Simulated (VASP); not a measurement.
# TaRu (P4/mmm) in VASP: notebook

TaRu is run at these levels: r2SCAN; tasks: single point.

All numbers are computed with VASP 6.6.1; they aren't measurements. Logs are shortened: lines on timing, memory, paths and dates and some standing lists are left out, and cuts for length are marked.

### Step 1. The cell of the first run

Symmetry: P4/mmm, No. 123, tetragonal system. The conventional cell has a = 2.982 Å, b = 2.982 Å, c = 3.323 Å, α = 90.00°, β = 90.00°, γ = 90.00°. Ta (site symmetry 4/mmm) has 8 Ru at 2.68 Å and 6 Ta at 2.98 to 3.32 Å within 3.5 Å. Ru (site symmetry 4/mmm) has 8 Ta at 2.68 Å and 6 Ru at 2.98 to 3.32 Å within 3.5 Å.

### Step 2. Single point, r2SCAN (14.77 Å³/atom)

POSCAR

```
TaRu
1.0
    2.9819345921      0.0000000000      0.0000000000
    0.0000000000      2.9819345921      0.0000000000
    0.0000000000      0.0000000000      3.3228399971
Ta Ru
1 1
Direct
    0.5000000000      0.5000000000      0.5000000000
    0.0000000000      0.0000000000      0.0000000000
```

INCAR.step1

```
ALGO     = Normal         # electronic algorithm
EDIFF    = 1E-4           # SCF threshold, eV
ENCUT    = 520            # plane-wave cutoff, eV
GGA      = PE             # functional
ISMEAR   = 0              # smearing method
LASPH    = T              # aspherical terms in the spheres
LCHARG   = F              # write CHGCAR
LREAL    = F              # projectors in reciprocal space
LWAVE    = T              # write WAVECAR
NBANDS   = 20             # bands
NELM     = 60             # most SCF steps
PREC     = Accurate       # precision mode
SIGMA    = 0.1            # smearing width, eV
```

INCAR.step2

```
ALGO     = Normal         # electronic algorithm
EDIFF    = 1E-6           # SCF threshold, eV
ENCUT    = 520            # plane-wave cutoff, eV
ISIF     = 2              # what is computed and relaxed
ISMEAR   = 0              # smearing method
ISTART   = 1            
LASPH    = T              # aspherical terms in the spheres
LCHARG   = F              # write CHGCAR
LMIXTAU  = T            
LREAL    = F              # projectors in reciprocal space
LWAVE    = F              # write WAVECAR
METAGGA  = R2SCAN         # meta-GGA
NBANDS   = 20             # bands
NELM     = 60             # most SCF steps
PREC     = Accurate       # precision mode
SIGMA    = 0.1            # smearing width, eV
```

KPOINTS

```
k-points
0
Gamma
  14 14 12
```

Potentials or basis: VASP PAW PBE potentials, release 64 (Ta_pv, Ru_pv).

Command:

```console
$ cat potpaw_PBE.64/Ta_pv/POTCAR potpaw_PBE.64/Ru_pv/POTCAR > POTCAR
$ cp INCAR.step1 INCAR
$ mpirun -np 1 vasp_std > vasp.out
$ cp INCAR.step2 INCAR
$ mpirun -np 1 vasp_std > vasp.out
```

OUTCAR:

```text
EDIFF = 1E-6
   ENCUT = 520
   ISIF = 2
   ISMEAR = 0
   ISTART = 1
   LASPH = T
   LREAL = F
   METAGGA = R2SCAN
   NELM = 60
   PREC = Accurate

 ion  position               nearest neighbor table
   1  0.500  0.500  0.500-   2 2.68   2 2.68   2 2.68   2 2.68   2 2.68   2 2.68   2 2.68   2 2.68

   2  0.000  0.000  0.000-   1 2.68   1 2.68   1 2.68   1 2.68   1 2.68   1 2.68   1 2.68   1 2.68

  LATTYP: Found a simple tetragonal cell.
 ALAT       =     2.9819345921
 C/A-ratio  =     1.1143235690

  Lattice vectors:

 A1 = (   2.9819345921,   0.0000000000,   0.0000000000)
 A2 = (   0.0000000000,   2.9819345921,   0.0000000000)
 A3 = (   0.0000000000,   0.0000000000,   3.3228399971)

Analysis of symmetry for initial positions (statically):
=====================================================================
 Subroutine PRICEL returns:
 Original cell was already a primitive cell.

 Routine SETGRP: Setting up the symmetry group for a
 simple tetragonal supercell.

 Subroutine GETGRP returns: Found 16 space group operations
 (whereof 16 operations were pure point group operations)
 out of a pool of 16 trial point group operations.

The static configuration has the point symmetry D_4h.

Analysis of symmetry for dynamics (positions and initial velocities):
=====================================================================
 Subroutine PRICEL returns:
 Original cell was already a primitive cell.

 Routine SETGRP: Setting up the symmetry group for a
 simple tetragonal supercell.

 Subroutine GETGRP returns: Found 16 space group operations
 (whereof 16 operations were pure point group operations)
 out of a pool of 16 trial point group operations.

The dynamic configuration has the point symmetry D_4h.

 Subroutine INISYM returns: Found 16 space group operations
 (whereof 16 operations are pure point group operations),
 and found     1 'primitive' translations

----------------------------------------------------------------------------------------

                                     Primitive cell

  volume of cell :      29.5465

  direct lattice vectors                    reciprocal lattice vectors
     2.981934592  0.000000000  0.000000000     0.335352761  0.000000000  0.000000000
     0.000000000  2.981934592  0.000000000     0.000000000  0.335352761  0.000000000
     0.000000000  0.000000000  3.322839997     0.000000000  0.000000000  0.300947383

  length of vectors
     2.981934592  2.981934592  3.322839997     0.335352761  0.335352761  0.300947383

  position of ions in fractional coordinates (direct lattice)
     0.500000000  0.500000000  0.500000000
     0.000000000  0.000000000  0.000000000

  ion indices of the primitive-cell ions
   primitive index   ion index
                 1           1
                 2           2

----------------------------------------------------------------------------------------

 KPOINTS: k-points

Automatic generation of k-mesh.
 Grid dimensions read from file:
 generate k-points for:   14   14   12

 Generating k-lattice:

  Cartesian coordinates                     Fractional coordinates (reciprocal lattice)
     0.023953769  0.000000000  0.000000000     0.071428571  0.000000000  0.000000000
     0.000000000  0.023953769  0.000000000     0.000000000  0.071428571  0.000000000
     0.000000000  0.000000000  0.025078949     0.000000000  0.000000000  0.083333333

  Length of vectors
     0.023953769  0.023953769  0.025078949

  Shift w.r.t. Gamma in fractional coordinates (k-lattice)
     0.000000000  0.000000000  0.000000000

 Subroutine IBZKPT returns following result:
 ===========================================

 Found    252 irreducible k-points:

 Following reciprocal coordinates:
            Coordinates               Weight
  0.000000  0.000000  0.000000      1.000000
  0.071429  0.000000  0.000000      4.000000
  0.142857  0.000000  0.000000      4.000000
  0.214286  0.000000  0.000000      4.000000
  0.285714  0.000000  0.000000      4.000000
  0.357143  0.000000  0.000000      4.000000
[... 16 lines left out ...]
  0.285714  0.214286  0.000000      8.000000
  0.357143  0.214286  0.000000      8.000000
 [... further k-points ...]
   k-points           NKPTS =    252   k-points in BZ     NKDIM =    252   number of bands    NBANDS=     20
   number of dos      NEDOS =    301   number of ions     NIONS =      2
   total plane-waves  NPLWV =  16128
   dimension x,y,z NGX =    24 NGY =   24 NGZ =   28
   dimension x,y,z NGXF=    48 NGYF=   48 NGZF=   56
   ions per type =               1   1
   NGX,Y,Z   is equivalent  to a cutoff of  13.38, 13.38, 14.01 a.u.
   NGXF,Y,Z  is equivalent  to a cutoff of  26.76, 26.76, 28.02 a.u.
 SYSTEM =  unknown system
   PREC   = accura    normal or accurate (medium, high low for compatibility)
   ISTART =      1    job   : 0-new  1-cont  2-samecut
   ICHARG =      0    charge: 1-file 2-atom 10-const
   ISPIN  =      1    spin polarized calculation?
   LNONCOLLINEAR =      F non collinear calculations
   LSORBIT =      F    spin-orbit coupling
   LASPH  =      T    aspherical Exc in radial PAW
   ENCUT  =  520.0 eV  38.22 Ry    6.18 a.u.   5.54  5.54  6.18*2*pi/ulx,y,z
   NELM   =     60;   NELMIN=  2; NELMDL=  0     # of ELM steps
   EDIFF  = 0.1E-05   stopping-criterion for ELM
   LREAL  =      F    real-space projection
   EDIFFG = 0.1E-04   stopping-criterion for IOM
   NSW    =      0    number of steps for IOM
   IBRION =     -1    ionic relax: 0-MD 1-quasi-New 2-CG
   NFREE  =      0    steps in history (QN), initial steepest desc. (CG)
   ISIF   =      2    stress and relaxation
   ISYM   =      2    0-nonsym 1-usesym 2-fastsym
   POTIM  = 0.5000    time-step for ionic-motion
   TEBEG  =    0.0;   TEEND  =   0.0 temperature during run
   PSTRESS=    0.0 pullay stress
   NELECT =      25.0000    total number of electrons
   NUPDOWN=      -1.0000    fix difference up-down
   EMIN   =  10.00;   EMAX   =-10.00  energy-range for DOS
   EFERMI =   0.00;   METHOD = LEGACY
   ISMEAR =     0;   SIGMA  =   0.10  broadening in eV -4-tet -1-fermi 0-gaus
   EFERMI_NEDOS =   21; number of points for ismear=-14 and -15
   IALGO  =     38    algorithm
   IMIX   =      4    mixing-type and parameters
     AMIX     =   0.40;   BMIX     =  1.00
     AMIX_MAG =   1.60;   BMIX_MAG =  1.00
  volume/ion in A,a.u.               =      14.77        99.69
  Fermi-wavevector in a.u.,A,eV,Ry     =   1.548411  2.926073 32.621015  2.397577
  Thomas-Fermi vector in A             =   2.653365
   LORBIT       =      0    0 simple, 1 ext, 2 COOP (PROOUT), +10 PAW based schemes
   METAGGA = R2SCAN    functional components
   LHFCALC =     F    Hartree Fock is set to
   AEXX    =    0.0000 exact exchange contribution
   IVDW    =     0    specifies the selected vdW correction
   LEPSILON=     F    determine dielectric tensor
   LRPA    =     F    only Hartree local field effects (RPA)
 non-spin polarized calculation
 Gauss-broadening in eV      SIGMA  =   0.10
  energy-cutoff  :      520.00
  volume of cell :       29.55
 maximum number of plane-waves:       820
 NGX is ok and might be reduce to    24
   NGX = 11   NGY = 11   NGZ = 13

 number of electron      24.9999995 magnetization

 Free energy of the ion-electron system (eV)
  ---------------------------------------------------
  ext. energy  EPLUGINS =         0.00000000
  ---------------------------------------------------
  free energy    TOTEN  =       -74.58739313 eV

  energy without entropy =      -74.58088863  energy(sigma->0) =      -74.58414088

 E-fermi :  10.1742     XC(G=0): -14.9201

 val. band max:       10.1572260239   @ k =   0.2143   0.0000   0.2500
 cond. band min:      10.1773257473   @ k =   0.0714   0.0714   0.1667
 fundamental gap:      0.0200997234
 Fermi energy:        10.1741885540

 k-point     1 :       0.0000    0.0000    0.0000
  band No.  band energies     occupation
      1     -34.3206      2.00000
      2     -34.2469      2.00000
      3     -34.2469      2.00000
      4     -25.8453      2.00000
      5     -25.6722      2.00000
      6     -25.6722      2.00000
[... 12 lines left out ...]
     19      18.9033      0.00000
     20      20.5506      0.00000

 k-point     2 :       0.0714    0.0000    0.0000
  band No.  band energies     occupation
      1     -34.3183      2.00000
      2     -34.2578      2.00000
      3     -34.2453      2.00000
      4     -25.8456      2.00000
      5     -25.7052      2.00000
      6     -25.6713      2.00000
[... 12 lines left out ...]
     19      18.9027      0.00000
     20      20.1096      0.00000

 k-point     3 :       0.1429    0.0000    0.0000
  band No.  band energies     occupation
      1     -34.3118      2.00000
      2     -34.2880      2.00000
      3     -34.2406      2.00000
      4     -25.8463      2.00000
      5     -25.7967      2.00000
      6     -25.6687      2.00000
[... 12 lines left out ...]
     19      19.0629      0.00000
     20      19.9326      0.00000

 k-point     4 :       0.2143    0.0000    0.0000
  band No.  band energies     occupation
      1     -34.3316      2.00000
      2     -34.3025      2.00000
      3     -34.2340      2.00000
      4     -25.9267      2.00000
      5     -25.8473      2.00000
      6     -25.6648      2.00000
[... 12 lines left out ...]
     19      18.9041      0.00000
     20      20.7515      0.00000

 k-point     5 :       0.2857    0.0000    0.0000
  band No.  band energies     occupation
      1     -34.3796      2.00000
      2     -34.2920      2.00000
      3     -34.2266      2.00000
      4     -26.0681      2.00000
      5     -25.8484      2.00000
      6     -25.6606      2.00000
[... 12 lines left out ...]
     19      18.9037      0.00000
     20      20.7513      0.00000
[... 353 lines left out ...]
      6     -25.7521      2.00000
[... 12 lines left out ...]
     19      18.9032      0.00000
     20      20.7502      0.00000

 k-point    22 :       0.2143    0.2143    0.0000
  band No.  band energies     occupation
      1     -34.3339      2.00000
      2     -34.3160      2.00000
      3     -34.2874      2.00000
      4     -25.9290      2.00000
      5     -25.8684      2.00000
      6     -25.8378      2.00000
[... 12 lines left out ...]
     19      19.5256      0.00000
     20      20.7428      0.00000

 k-point    23 :       0.2857    0.2143    0.0000
  band No.  band energies     occupation
      1     -34.3778      2.00000
      2     -34.3198      2.00000
      3     -34.2787      2.00000
      4     -26.0347      2.00000
      5     -25.8769      2.00000
      6     -25.8324      2.00000
[... 12 lines left out ...]
     19      18.9037      0.00000
     20      20.7470      0.00000

 k-point    24 :       0.3571    0.2143    0.0000
  band No.  band energies     occupation
      1     -34.4230      2.00000
      2     -34.3174      2.00000
      3     -34.2709      2.00000
      4     -26.1457      2.00000
      5     -25.8667      2.00000
      6     -25.8276      2.00000
[... 12 lines left out ...]
     19      18.9033      0.00000
     20      20.7484      0.00000

 [... further k-points ...]
[... 5 lines left out ...]
  --------------------------------------------------------------------------------------
  -------------------------------------------------------------------------------------
  Total        3.7773551      3.7773551      3.7987793      0.0000000      0.0000000      0.0000000
  in kB      204.8296103    204.8296103    205.9913552      0.0000000      0.0000000      0.0000000
  external PRESSURE =     205.2168586 kB  Pullay stress =       0.0000000 kB

 VOLUME and BASIS-vectors are now :
 -----------------------------------------------------------------------------
  energy-cutoff  :      520.00
  volume of cell :       29.55
      direct lattice vectors                 reciprocal lattice vectors
     2.981934592  0.000000000  0.000000000     0.335352761  0.000000000  0.000000000
     0.000000000  2.981934592  0.000000000     0.000000000  0.335352761  0.000000000
     0.000000000  0.000000000  3.322839997     0.000000000  0.000000000  0.300947383

 POSITION                                       TOTAL-FORCE (eV/Angst)
 -----------------------------------------------------------------------------------
      1.49097      1.49097      1.66142         0.000000      0.000000      0.000000
      0.00000      0.00000      0.00000         0.000000      0.000000      0.000000
 -----------------------------------------------------------------------------------
    total drift:                                0.000000      0.000000     -0.000000

  FREE ENERGIE OF THE ION-ELECTRON SYSTEM (eV)
  ---------------------------------------------------
  free  energy   TOTEN  =       -74.5873931312 eV

  energy  without entropy=      -74.5808886299  energy(sigma->0) =      -74.58414088
```

It took 2.3 min on 1 thread of Intel Xeon 6975P-C (Granite Rapids), shared host; peak memory 0.27 GiB.

Results:

```
Free energy            : -74.5874 eV
Pressure               : 20.5 GPa
Band gap on the k mesh : zero (an odd number of electrons rules out a gap without spin polarisation)
```

Stress tensor (GPa, compression positive):
```
20.48  0.00  0.00
 0.00 20.48  0.00
 0.00  0.00 20.60
```

Levels at points of the mesh, in eV from the Fermi level:
```tsv
k point	band 10	band 11	band 12	band 13	band 14	band 15
(0.00, 0.00, 0.00)	-2.73	-2.73	-1.73	0.52	2.12	4.93
(0.50, 0.00, 0.00)	-3.02	-2.38	-2.35	-1.43	-0.82	0.56
(0.50, 0.50, 0.00)	-5.27	0.47	1.45	1.54	1.54	3.43
(0.00, 0.00, 0.50)	-2.96	-2.11	-2.11	-1.01	0.12	0.91
(0.50, 0.00, 0.50)	-3.93	-0.92	0.57	0.69	0.80	1.22
(0.50, 0.50, 0.50)	-3.65	-2.90	-2.90	-0.33	0.52	4.35
```

Caveat: the cell stands under pressure; the PAW data sets were made with another functional, which shifts forces and pressure a little; spin-orbit coupling is left out, which moves the levels of the heavy elements.

### Step 3. Single point, r2SCAN (15.24 Å³/atom)

This run uses another cell than the first one, of 15.24 Å³/atom.

POSCAR

```
TaRu
1.0
    3.0126520304      0.0000000000      0.0000000000
    0.0000000000      3.0126520304      0.0000000000
    0.0000000000      0.0000000000      3.3593216709
Ta Ru
1 1
Direct
    0.5000000000      0.5000000000      0.5000000000
    0.0000000000      0.0000000000      0.0000000000
```

INCAR.step1

```
SYSTEM = TaRu
PREC     = Accurate       ! precision mode
ENCUT    = 520            ! plane-wave cutoff, eV
ISMEAR   = 0              ! smearing method
SIGMA    = 0.1            ! smearing width, eV
LREAL    = .FALSE.        ! projectors in reciprocal space
LASPH    = .TRUE.         ! aspherical terms in the spheres
NELM     = 60             ! most SCF steps
NBANDS   = 20             ! bands
GGA      = PE             ! functional
ALGO     = Normal         ! electronic algorithm
EDIFF    = 1E-4           ! SCF threshold, eV
LWAVE    = .TRUE.         ! write WAVECAR
LCHARG   = .FALSE.        ! write CHGCAR
```

INCAR.step2

```
SYSTEM = TaRu
PREC     = Accurate       ! precision mode
ENCUT    = 520            ! plane-wave cutoff, eV
EDIFF    = 1E-6           ! SCF threshold, eV
ISMEAR   = 0              ! smearing method
SIGMA    = 0.1            ! smearing width, eV
LREAL    = .FALSE.        ! projectors in reciprocal space
LASPH    = .TRUE.         ! aspherical terms in the spheres
NELM     = 60             ! most SCF steps
ALGO     = Normal         ! electronic algorithm
ISIF     = 2              ! what is computed and relaxed
LWAVE    = .FALSE.        ! write WAVECAR
LCHARG   = .TRUE.         ! write CHGCAR
METAGGA  = R2SCAN         ! meta-GGA
LMIXTAU  = .TRUE.       
LELF     = .TRUE.         ! ELF
LVHAR    = .TRUE.       
NBANDS   = 20             ! bands
ISTART   = 1
```

KPOINTS

```
regular mesh
0
G
  14 14 12
  0 0 0
```

Potentials or basis: VASP PAW PBE potentials, release 64 (Ta_pv, Ru_pv).

Command:

```console
$ cat potpaw_PBE.64/Ta_pv/POTCAR potpaw_PBE.64/Ru_pv/POTCAR > POTCAR
$ cp INCAR.step1 INCAR
$ mpirun -np 1 vasp_std > vasp.out
$ cp INCAR.step2 INCAR
$ mpirun -np 1 vasp_std > vasp.out
```

Wall time 2.5 min (1 thread of Intel Xeon 6975P-C (Granite Rapids), shared host); peak memory 0.27 GiB.

The run converged. Its results:

```
Free energy            : -74.6770 eV
Pressure               : 10.0 GPa
Band gap on the k mesh : zero (an odd number of electrons rules out a gap without spin polarisation)
```

Levels at points of the mesh, in eV from the Fermi level:
| k point | band 10 | band 11 | band 12 | band 13 | band 14 | band 15 |
| --- | --- | --- | --- | --- | --- | --- |
| (0.00, 0.00, 0.00) | -2.61 | -2.61 | -1.66 | 0.52 | 2.06 | 4.74 |
| (0.50, 0.00, 0.00) | -2.92 | -2.26 | -2.22 | -1.37 | -0.78 | 0.58 |
| (0.50, 0.50, 0.00) | -5.05 | 0.45 | 1.39 | 1.42 | 1.42 | 3.32 |
| (0.00, 0.00, 0.50) | -2.79 | -2.03 | -2.03 | -0.97 | 0.08 | 0.90 |
| (0.50, 0.00, 0.50) | -3.76 | -0.89 | 0.48 | 0.59 | 0.76 | 1.19 |
| (0.50, 0.50, 0.50) | -3.51 | -2.80 | -2.80 | -0.31 | 0.49 | 4.19 |

Caveat: the cell stands under pressure; the PAW data sets were made with another functional, which shifts forces and pressure a little; spin-orbit coupling is left out, which moves the levels of the heavy elements.

(Continued in part 2 of 3.)

The gap in the log of VASP goes by the Fermi energy; the results here count the filled bands.